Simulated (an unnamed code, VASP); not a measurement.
# CaHCl in two plane-wave programs, part 2 of 3

One calculation is typed for both programs; each brings its own data sets and cutoff. How far apart do they land?  The structure shown is the end of the VASP relaxation below.

VASP 6.6.1 and the unnamed code.

So far: Set-up; VASP: relaxation, LDA.

## 3. The unnamed code: single point, LDA

Level of this step: the unnamed code beside VASP: Kohn-Sham DFT, plane waves, LDA (unnamed code).

The unnamed code runs on its default PAW (the set named soft_2) files.

The same cell, functional (in two slightly different forms), mesh and smearing now go to the unnamed code, which takes its cutoff from its data sets.

input.yaml

```yaml
crystal:
  lattice:
    - [3.851, 0.0, 0.0]
    - [0.0, 3.851, 0.0]
    - [0.0, 0.0, 32.90721]
  atoms:
    - { symbol: Cl, position: [0.5, 0.0, 0.763717] }
    - { symbol: Cl, position: [0.0, 0.5, 0.62621842] }
    - { symbol: Cl, position: [0.5, 0.0, 0.56800034] }
    - { symbol: Cl, position: [0.0, 0.5, 0.43199966] }
    - { symbol: Cl, position: [0.5, 0.0, 0.37378158] }
    - { symbol: Cl, position: [0.0, 0.5, 0.236283] }
    - { symbol: Ca, position: [0.0, 0.5, 0.73158337] }
    - { symbol: Ca, position: [0.5, 0.0, 0.65589525] }
    - { symbol: Ca, position: [0.0, 0.5, 0.5383454] }
    - { symbol: Ca, position: [0.5, 0.0, 0.4616546] }
    - { symbol: Ca, position: [0.0, 0.5, 0.34410475] }
    - { symbol: Ca, position: [0.5, 0.0, 0.26841663] }
    - { symbol: H, position: [0.5, 0.5, 0.69386469] }
    - { symbol: H, position: [0.0, 0.0, 0.69386469] }
    - { symbol: H, position: [0.5, 0.5, 0.5] }
    - { symbol: H, position: [0.0, 0.0, 0.5] }
    - { symbol: H, position: [0.5, 0.5, 0.30613531] }
    - { symbol: H, position: [0.0, 0.0, 0.30613531] }
hamiltonian:
  xc: lda
  pseudopotentials: { kind: paw }
kpoints:
  mp_grid: { grid: [6, 6, 1] }
scf:
  occupations: { method: gaussian, width: 0.05 }
  n_extra_bands: 8
efield:
  axis: 3
  dipole_correction: true
  ramp_width: 0.04
output:
  forces: true
  eigenvalues: true
```

Launch:

```bash
$ dft run input.yaml --threads 8 --pin off --max-ram 18432MiB --backend cpu --events-out ev --progress --plain --runs-dir out
```

Numbers of over 12 decimals in the logs are rounded to 6 here.

The program printed:

```text
scf.n_extra_bands = 8 over 54 filled bands (N_el = 108.0): the run solves 62 bands
Engine: dft, aarch64-unknown-linux-gnu
Pseudopotentials: kind: paw
Pseudopotential: Cl, paw, valence charge 7, recommended cutoff 420 eV (normal), Cl.paw
Pseudopotential: Ca, paw, valence charge 10, recommended cutoff 420 eV (normal), Ca.paw
Pseudopotential: H, paw, valence charge 1, recommended cutoff 420 eV (normal), H.paw
Functional definition: SPW92
  exchange = slater_x
  correlation = pw_c
Crystal: 18 atoms, lattice volume = 488.021 Å³
Basis set: ecut = 420 eV, 9613 PW (Γ)
Bands: 62, of which v1, the nominal top of the filled ones, is band 54 counted from 1 (53 counted from 0)
Symmetry: 8 space group operations
k-points: 10 of 36
Non-local potential: Cl, projectors of the file, l = 0: 2, l = 1: 2, l = 2: 2
Non-local potential: Ca, projectors of the file, l = 0: 3, l = 1: 2, l = 2: 2
Non-local potential: H, projectors of the file, l = 0: 2, l = 1: 1
PAW form: soft (Blöchl's): semilocal exchange-correlation on the pseudo side does not see the compensation charge
PAW frozen core: Cl, regenerated for the run's functional, and the local potential with it (the file was generated under x = pbe(κ = 0.804, μ = 0.219515), c = pbe(β = 0.066725))
PAW frozen core: Ca, regenerated for the run's functional, and the local potential with it (the file was generated under x = pbe(κ = 0.804, μ = 0.219515), c = pbe(β = 0.066725))
PAW one-centre angular grid: Cl, 110 points (default); XC on 64 Gauss nodes
PAW one-centre angular grid: Ca, 110 points (default); XC on 64 Gauss nodes
PAW one-centre angular grid: H, 110 points (default); XC on 64 Gauss nodes
Initial density: superposition of atomic densities (neutral atoms: chi_scale 0, normalization atom), corrected by the library's trained network
Initial wavefunctions: pseudopotential atomic-orbital guess
Functional: x = slater, c = lda
SCF iter   1: F=—  HF=-17022.142866 eV  |F-HF|=—  |Δ(HF+E_count)|=         —  Δρ=7.18e-3  dr2=2.05e-1  ethr=1.77e-3  p=-0.000 e·Å  D=-4.82e-14 V/Å  ΔV_dip=0.00 eV  dr2_dipole=2.26e-8  V_vac-E_F(+/−)=4.76/4.76 eV  ⟨swp⟩=18.7  Hψ=4393  notcnv=0
efield: sawtooth ramp at fractional position 0.9800 (placed from the atoms, in the widest stretch of the axis that holds none; the zero of the levels goes with the place), width 0.0400; the density the first Hamiltonian is built on has a dipole p = -0.000 e·Å; the dipole correction subtracts the counter field D = -4.82e-14 V/Å, which shifts the + side's vacuum level by +0.00 eV against the − side's; the planar-averaged density in the ramp window peaks in size at 1.2e-5 e/Å³
preconditioner: auto → Resta (q_TF=auto, 2.122 Å⁻¹)  ε∞=2.2  [insulator: Δε(μ)=3.555 eV  Ē_g=15.127 eV  σ=0.050 eV  W_gap=1.00  n_scr=82 (ndim 8)  ℏωp=16.5 eV  f_vac=0.392  D(μ)=0.00/eV (n_scr^D=0)  ε∞_Penn≈2.2  vacuum switching on, ρ_ref=1.7e-2 e/Å³]
SCF iter   2: F=—  HF=-17022.084304 eV  |F-HF|=—  |Δ(HF+E_count)|=   5.86e-2  Δρ=3.17e-3  dr2=3.35e-2  ethr=1.90e-4  p=-0.000 e·Å  D=-2.93e-5 V/Å  ΔV_dip=0.00 eV  dr2_dipole=2.51e-8  V_vac-E_F(+/−)=4.84/4.84 eV  ⟨swp⟩=2.4  Hψ=949  notcnv=0  defer=21
SCF iter   3: F=—  HF=-17022.074520 eV  |F-HF|=—  |Δ(HF+E_count)|=   9.78e-3  Δρ=4.46e-4  dr2=8.51e-4  ethr=3.10e-5  p=0.000 e·Å  D=4.28e-5 V/Å  ΔV_dip=-0.00 eV  dr2_dipole=5.87e-8  V_vac-E_F(+/−)=4.81/4.81 eV  ⟨swp⟩=2.1  Hψ=826  notcnv=0  defer=21
SCF iter   4: F=—  HF=-17022.074495 eV  |F-HF|=—  |Δ(HF+E_count)|=   2.49e-5  Δρ=1.39e-4  dr2=9.93e-5  ethr=7.88e-7  p=-0.000 e·Å  D=-2.26e-5 V/Å  ΔV_dip=0.00 eV  dr2_dipole=1.66e-8  V_vac-E_F(+/−)=4.84/4.84 eV  ⟨swp⟩=2.4  Hψ=977  notcnv=0  defer=21
SCF iter   5: F=—  HF=-17022.073666 eV  |F-HF|=—  |Δ(HF+E_count)|=   8.29e-4  Δρ=4.00e-5  dr2=9.48e-6  ethr=9.20e-8  p=0.000 e·Å  D=7.73e-6 V/Å  ΔV_dip=-0.00 eV  dr2_dipole=2.08e-9  V_vac-E_F(+/−)=4.82/4.82 eV  ⟨swp⟩=2.1  Hψ=925  notcnv=0  defer=28
SCF iter   6: F=—  HF=-17022.073666 eV  |F-HF|=—  |Δ(HF+E_count)|=   3.34e-7  Δρ=8.81e-6  dr2=3.91e-7  ethr=8.78e-9  p=-0.000 e·Å  D=-6.78e-7 V/Å  ΔV_dip=0.00 eV  dr2_dipole=1.83e-11  V_vac-E_F(+/−)=4.83/4.83 eV  ⟨swp⟩=2.2  Hψ=928  notcnv=0  defer=28
SCF iter   7: F=-17022.073666 eV  HF=-17022.073666 eV  |F-HF|=2.71e-9  |Δ(HF+E_count)|=   2.50e-9  Δρ=3.12e-6  dr2=3.28e-8  ethr=9.26e-11  p=0.000 e·Å  D=3.53e-7 V/Å  ΔV_dip=-0.00 eV  dr2_dipole=4.62e-12  V_vac-E_F(+/−)=4.83/4.83 eV  ⟨swp⟩=18.0  Hψ=3108  notcnv=0
SCF 1 converged in 7 iterations: F = -17022.073666 eV  dr2 = 3.28e-8
  greatest PAW one-centre occupation: 0.996 electrons in one spin orbital (limit 2), on the Ca atom at site 10 (counted from 0), in its partial waves of l = 0
SCF converged after 7 iterations
Free energy (F): -17022.073666 eV
Harris-Foulkes:  -17022.073666 eV  (|F-HF|=2.71e-9)
Internal energy: -17022.073666 eV  (E = F + TS)
E sigma→0 (E₀):  -17022.073666 eV
Fermi energy:    2.158432 eV
Dipole field:    D = -0.000001 V/Å  (p = -0.000004 e·Å, saw-weighted, corrected)
Work function:   Φ+ = 4.8251 eV   Φ− = 4.8252 eV
Levels:          The Fermi level and band energies are counted from a zero that moves with the ramp; work functions are not
--- Per-component energies (eV) ---
  E_band       = -1397.107189
  E_kinetic    = 2717.164793
  E_local      = -74478.179887  (includes V_loc(G=0)·N_el)
  E_nonlocal   = 589.632376
  E_hartree    = 35994.220853
  E_xc         = -1506.229804
  E_vxc        = -1826.393967  (∫ρ·V_xc dr)
  E_paw        = -8651.206280  (= ΣΔE_a)
  E_vpaw       = -387.775032  (= ΣTr[D̂ρ^β])
  E_aug_tail   = -0.006396  (compensation charges beyond the density's cutoff)
  E_efield     = 0.000000  (sawtooth field / dipole correction)
  E_vefield    = 0.000000  (∫n·V_field dr)
  E_ewald      = 28309.688734
  E_core_change = 2.841945  (= ΣΔE_core)
  E_smearing   = -0.000000  (= −TS)
  E_closure    = -0.000000  (closes the sum)
  Σ components = -17022.073666   (vs F -17022.073666, Δ=0.00e0)
--- Forces (eV/Å), atoms counted from 1 ---
  atom   1  Cl    -0.00000000     0.00000000    -0.01081718
  atom   2  Cl    -0.00000000     0.00000000    -0.01694777
  atom   3  Cl     0.00000000     0.00000000     0.01242037
  atom   4  Cl     0.00000000     0.00000000    -0.01241767
  atom   5  Cl    -0.00000000     0.00000000     0.01694951
  atom   6  Cl     0.00000000     0.00000000     0.01081837
  atom   7  Ca     0.00000000     0.00000000    -0.01876781
  atom   8  Ca     0.00000000     0.00000000     0.02045772
  atom   9  Ca     0.00000000     0.00000000    -0.02013070
  atom  10  Ca    -0.00000000     0.00000000     0.02012688
  atom  11  Ca     0.00000000     0.00000000    -0.02046100
  atom  12  Ca    -0.00000000     0.00000000     0.01876513
  atom  13  H      0.00000000     0.00000000     0.00120681
  atom  14  H      0.00000000     0.00000000     0.00120681
  atom  15  H      0.00000000     0.00000000     0.00000133
  atom  16  H      0.00000000     0.00000000     0.00000133
  atom  17  H     -0.00000000     0.00000000    -0.00120519
  atom  18  H     -0.00000000     0.00000000    -0.00120519
  max |Σ_I F_I| component: 1.76e-6 eV/Å
--- Band table (eV; the first three rows and the last of 10) ---
  k-point 0: bands = [... 50 lower, 0.1597, 0.1813, 0.1911, 0.2372, 4.0129, 4.2650, 4.4659, 4.9377, ... 4 higher]
  k-point 1: bands = [... 50 lower, 0.0861, 0.2160, 0.2606, 0.3030, 4.4962, 4.6622, 4.8095, 4.9147, ... 4 higher]
  k-point 2: bands = [... 50 lower, 0.0340, 0.1272, 0.2138, 0.2400, 4.9600, 5.0536, 5.2344, 5.2485, ... 4 higher]
  k-point 9: bands = [... 50 lower, -0.4057, -0.4057, -0.2572, -0.2572, 4.7690, 4.7690, 5.1491, 5.1491, ... 4 higher]
```

Elapsed: 5.9 s, on 8 threads of Arm Neoverse V2, shared host; peak memory 1.3 GiB.

In the SCF lines HF is the Harris–Foulkes energy and dr2 the Hartree energy of the density residual, in eV; the loop may stop once dr2 is under the threshold and the program's other checks hold. Hψ counts applications of the Hamiltonian.

## 4. Differences

Known differences besides the PAW data sets themselves: the two LDA forms differ slightly; the data sets hold 108 valence electrons in the unnamed code (default PAW (the set named soft_2) files) and 96 in VASP; the cutoff is 420 eV in the unnamed code and 300 eV in VASP (PREC = Normal, projectors in real space); the unnamed code makes its cores anew for this functional, VASP keeps those of its LDA data sets. Total energies have different zeros and are not compared.

Compared:

| quantity | unnamed code | VASP | difference |
| --- | --- | --- | --- |
| gap on the k mesh (eV) | 3.710 | 3.711 | -0.001 |

At this near-relaxed geometry the largest component of a force difference is 16 meV/Å.

## 5. The unnamed code: band structure, LDA

Levels along a path test the potential and the projectors away from the mesh points.

input.yaml

```yaml
crystal:
  lattice:
    - [3.851, 0.0, 0.0]
    - [0.0, 3.851, 0.0]
    - [0.0, 0.0, 32.90721]
  atoms:
    - { symbol: Cl, position: [0.5, 0.0, 0.7637170031] }
    - { symbol: Cl, position: [0.0, 0.5, 0.6262184194] }
    - { symbol: Cl, position: [0.5, 0.0, 0.568000336] }
    - { symbol: Cl, position: [0.0, 0.5, 0.431999664] }
    - { symbol: Cl, position: [0.5, 0.0, 0.3737815806] }
    - { symbol: Cl, position: [0.0, 0.5, 0.2362829969] }
    - { symbol: Ca, position: [0.0, 0.5, 0.7315833695] }
    - { symbol: Ca, position: [0.5, 0.0, 0.6558952479] }
    - { symbol: Ca, position: [0.0, 0.5, 0.5383454022] }
    - { symbol: Ca, position: [0.5, 0.0, 0.4616545978] }
    - { symbol: Ca, position: [0.0, 0.5, 0.3441047521] }
    - { symbol: Ca, position: [0.5, 0.0, 0.2684166305] }
    - { symbol: H, position: [0.5, 0.5, 0.6938646918] }
    - { symbol: H, position: [0.0, 0.0, 0.6938646918] }
    - { symbol: H, position: [0.5, 0.5, 0.5] }
    - { symbol: H, position: [0.0, 0.0, 0.5] }
    - { symbol: H, position: [0.5, 0.5, 0.3061353082] }
    - { symbol: H, position: [0.0, 0.0, 0.3061353082] }
hamiltonian:
  xc: lda
  pseudopotentials: { kind: paw }
kpoints:
  mp_grid: { grid: [6, 6, 1] }
  band_path:
    path:
      - [0.5, 0.5, 0.0]
      - [0.46154, 0.46154, 0.0]
      - [0.42308, 0.42308, 0.0]
      - [0.34615, 0.34615, 0.0]
      - [0.30769, 0.30769, 0.0]
      - [0.23077, 0.23077, 0.0]
      - [0.19231, 0.19231, 0.0]
      - [0.15385, 0.15385, 0.0]
      - [0.07692, 0.07692, 0.0]
      - [0.03846, 0.03846, 0.0]
      - [0.0, 0.0, 0.0]
      - [0.0, 0.03846, 0.0]
      - [0.0, 0.07692, 0.0]
      - [0.0, 0.15385, 0.0]
      - [0.0, 0.19231, 0.0]
      - [0.0, 0.26923, 0.0]
      - [0.0, 0.30769, 0.0]
      - [0.0, 0.38462, 0.0]
      - [0.0, 0.42308, 0.0]
      - [0.0, 0.46154, 0.0]
      - [0.0, 0.5, 0.0]
      - [0.03846, 0.5, 0.0]
      - [0.11538, 0.5, 0.0]
      - [0.15385, 0.5, 0.0]
      - [0.19231, 0.5, 0.0]
      - [0.26923, 0.5, 0.0]
      - [0.30769, 0.5, 0.0]
      - [0.38462, 0.5, 0.0]
      - [0.42308, 0.5, 0.0]
      - [0.5, 0.5, 0.0]
    npoints: 1
scf:
  occupations: { method: gaussian, width: 0.05 }
  n_extra_bands: 15
efield:
  axis: 3
  dipole_correction: true
  ramp_width: 0.04
output:
  forces: true
  eigenvalues: true
  write_density: true
  write_potential: true
  elf: true
  volumetric_format: npy
```

The program printed:

```text
[...]
Crystal: 18 atoms, lattice volume = 488.021 Å³
Basis set: ecut = 420 eV, 9613 PW (Γ)
Bands: 69, of which v1, the nominal top of the filled ones, is band 54 counted from 1 (53 counted from 0)
Symmetry: 8 space group operations
k-points: 10 of 36
[...]
k-point 0: bands = [... 50 lower, 0.1597, 0.1813, 0.1911, 0.2372, 4.0130, 4.2650, 4.4659, 4.9377, ... 11 higher]
  k-point 1: bands = [... 50 lower, 0.0861, 0.2160, 0.2606, 0.3030, 4.4962, 4.6622, 4.8095, 4.9147, ... 11 higher]
  k-point 2: bands = [... 50 lower, 0.0341, 0.1273, 0.2138, 0.2400, 4.9600, 5.0536, 5.2344, 5.2485, ... 11 higher]
  k-point 9: bands = [... 50 lower, -0.4057, -0.4057, -0.2571, -0.2571, 4.7690, 4.7690, 5.1491, 5.1492, ... 11 higher]
[key lines of the parts left out:]
SCF converged after 7 iterations
Free energy (F): -17022.073666 eV
Fermi energy:    2.158447 eV
Dipole field:    D = -0.000002 V/Å  (p = -0.000007 e·Å, saw-weighted, corrected)
Work function:   Φ+ = 4.8251 eV   Φ− = 4.8252 eV
```

The job ended after 16 s (8 threads; peak memory 2 GiB).

(Continued in part 3 of 3.)

[Lines on the potential files, build, host, timing and source positions are cut from VASP's logs without a mark.]

[Logs are printed without paths, hosts, clocks, repeated set-up lines and the standing remarks that a program may print on its own settings, such as how far it seeks lower states.]

[Hosts, paths, dates, database ids (printed as entryN), source tags and the programs' standing remarks are cut or masked in the printed files.]
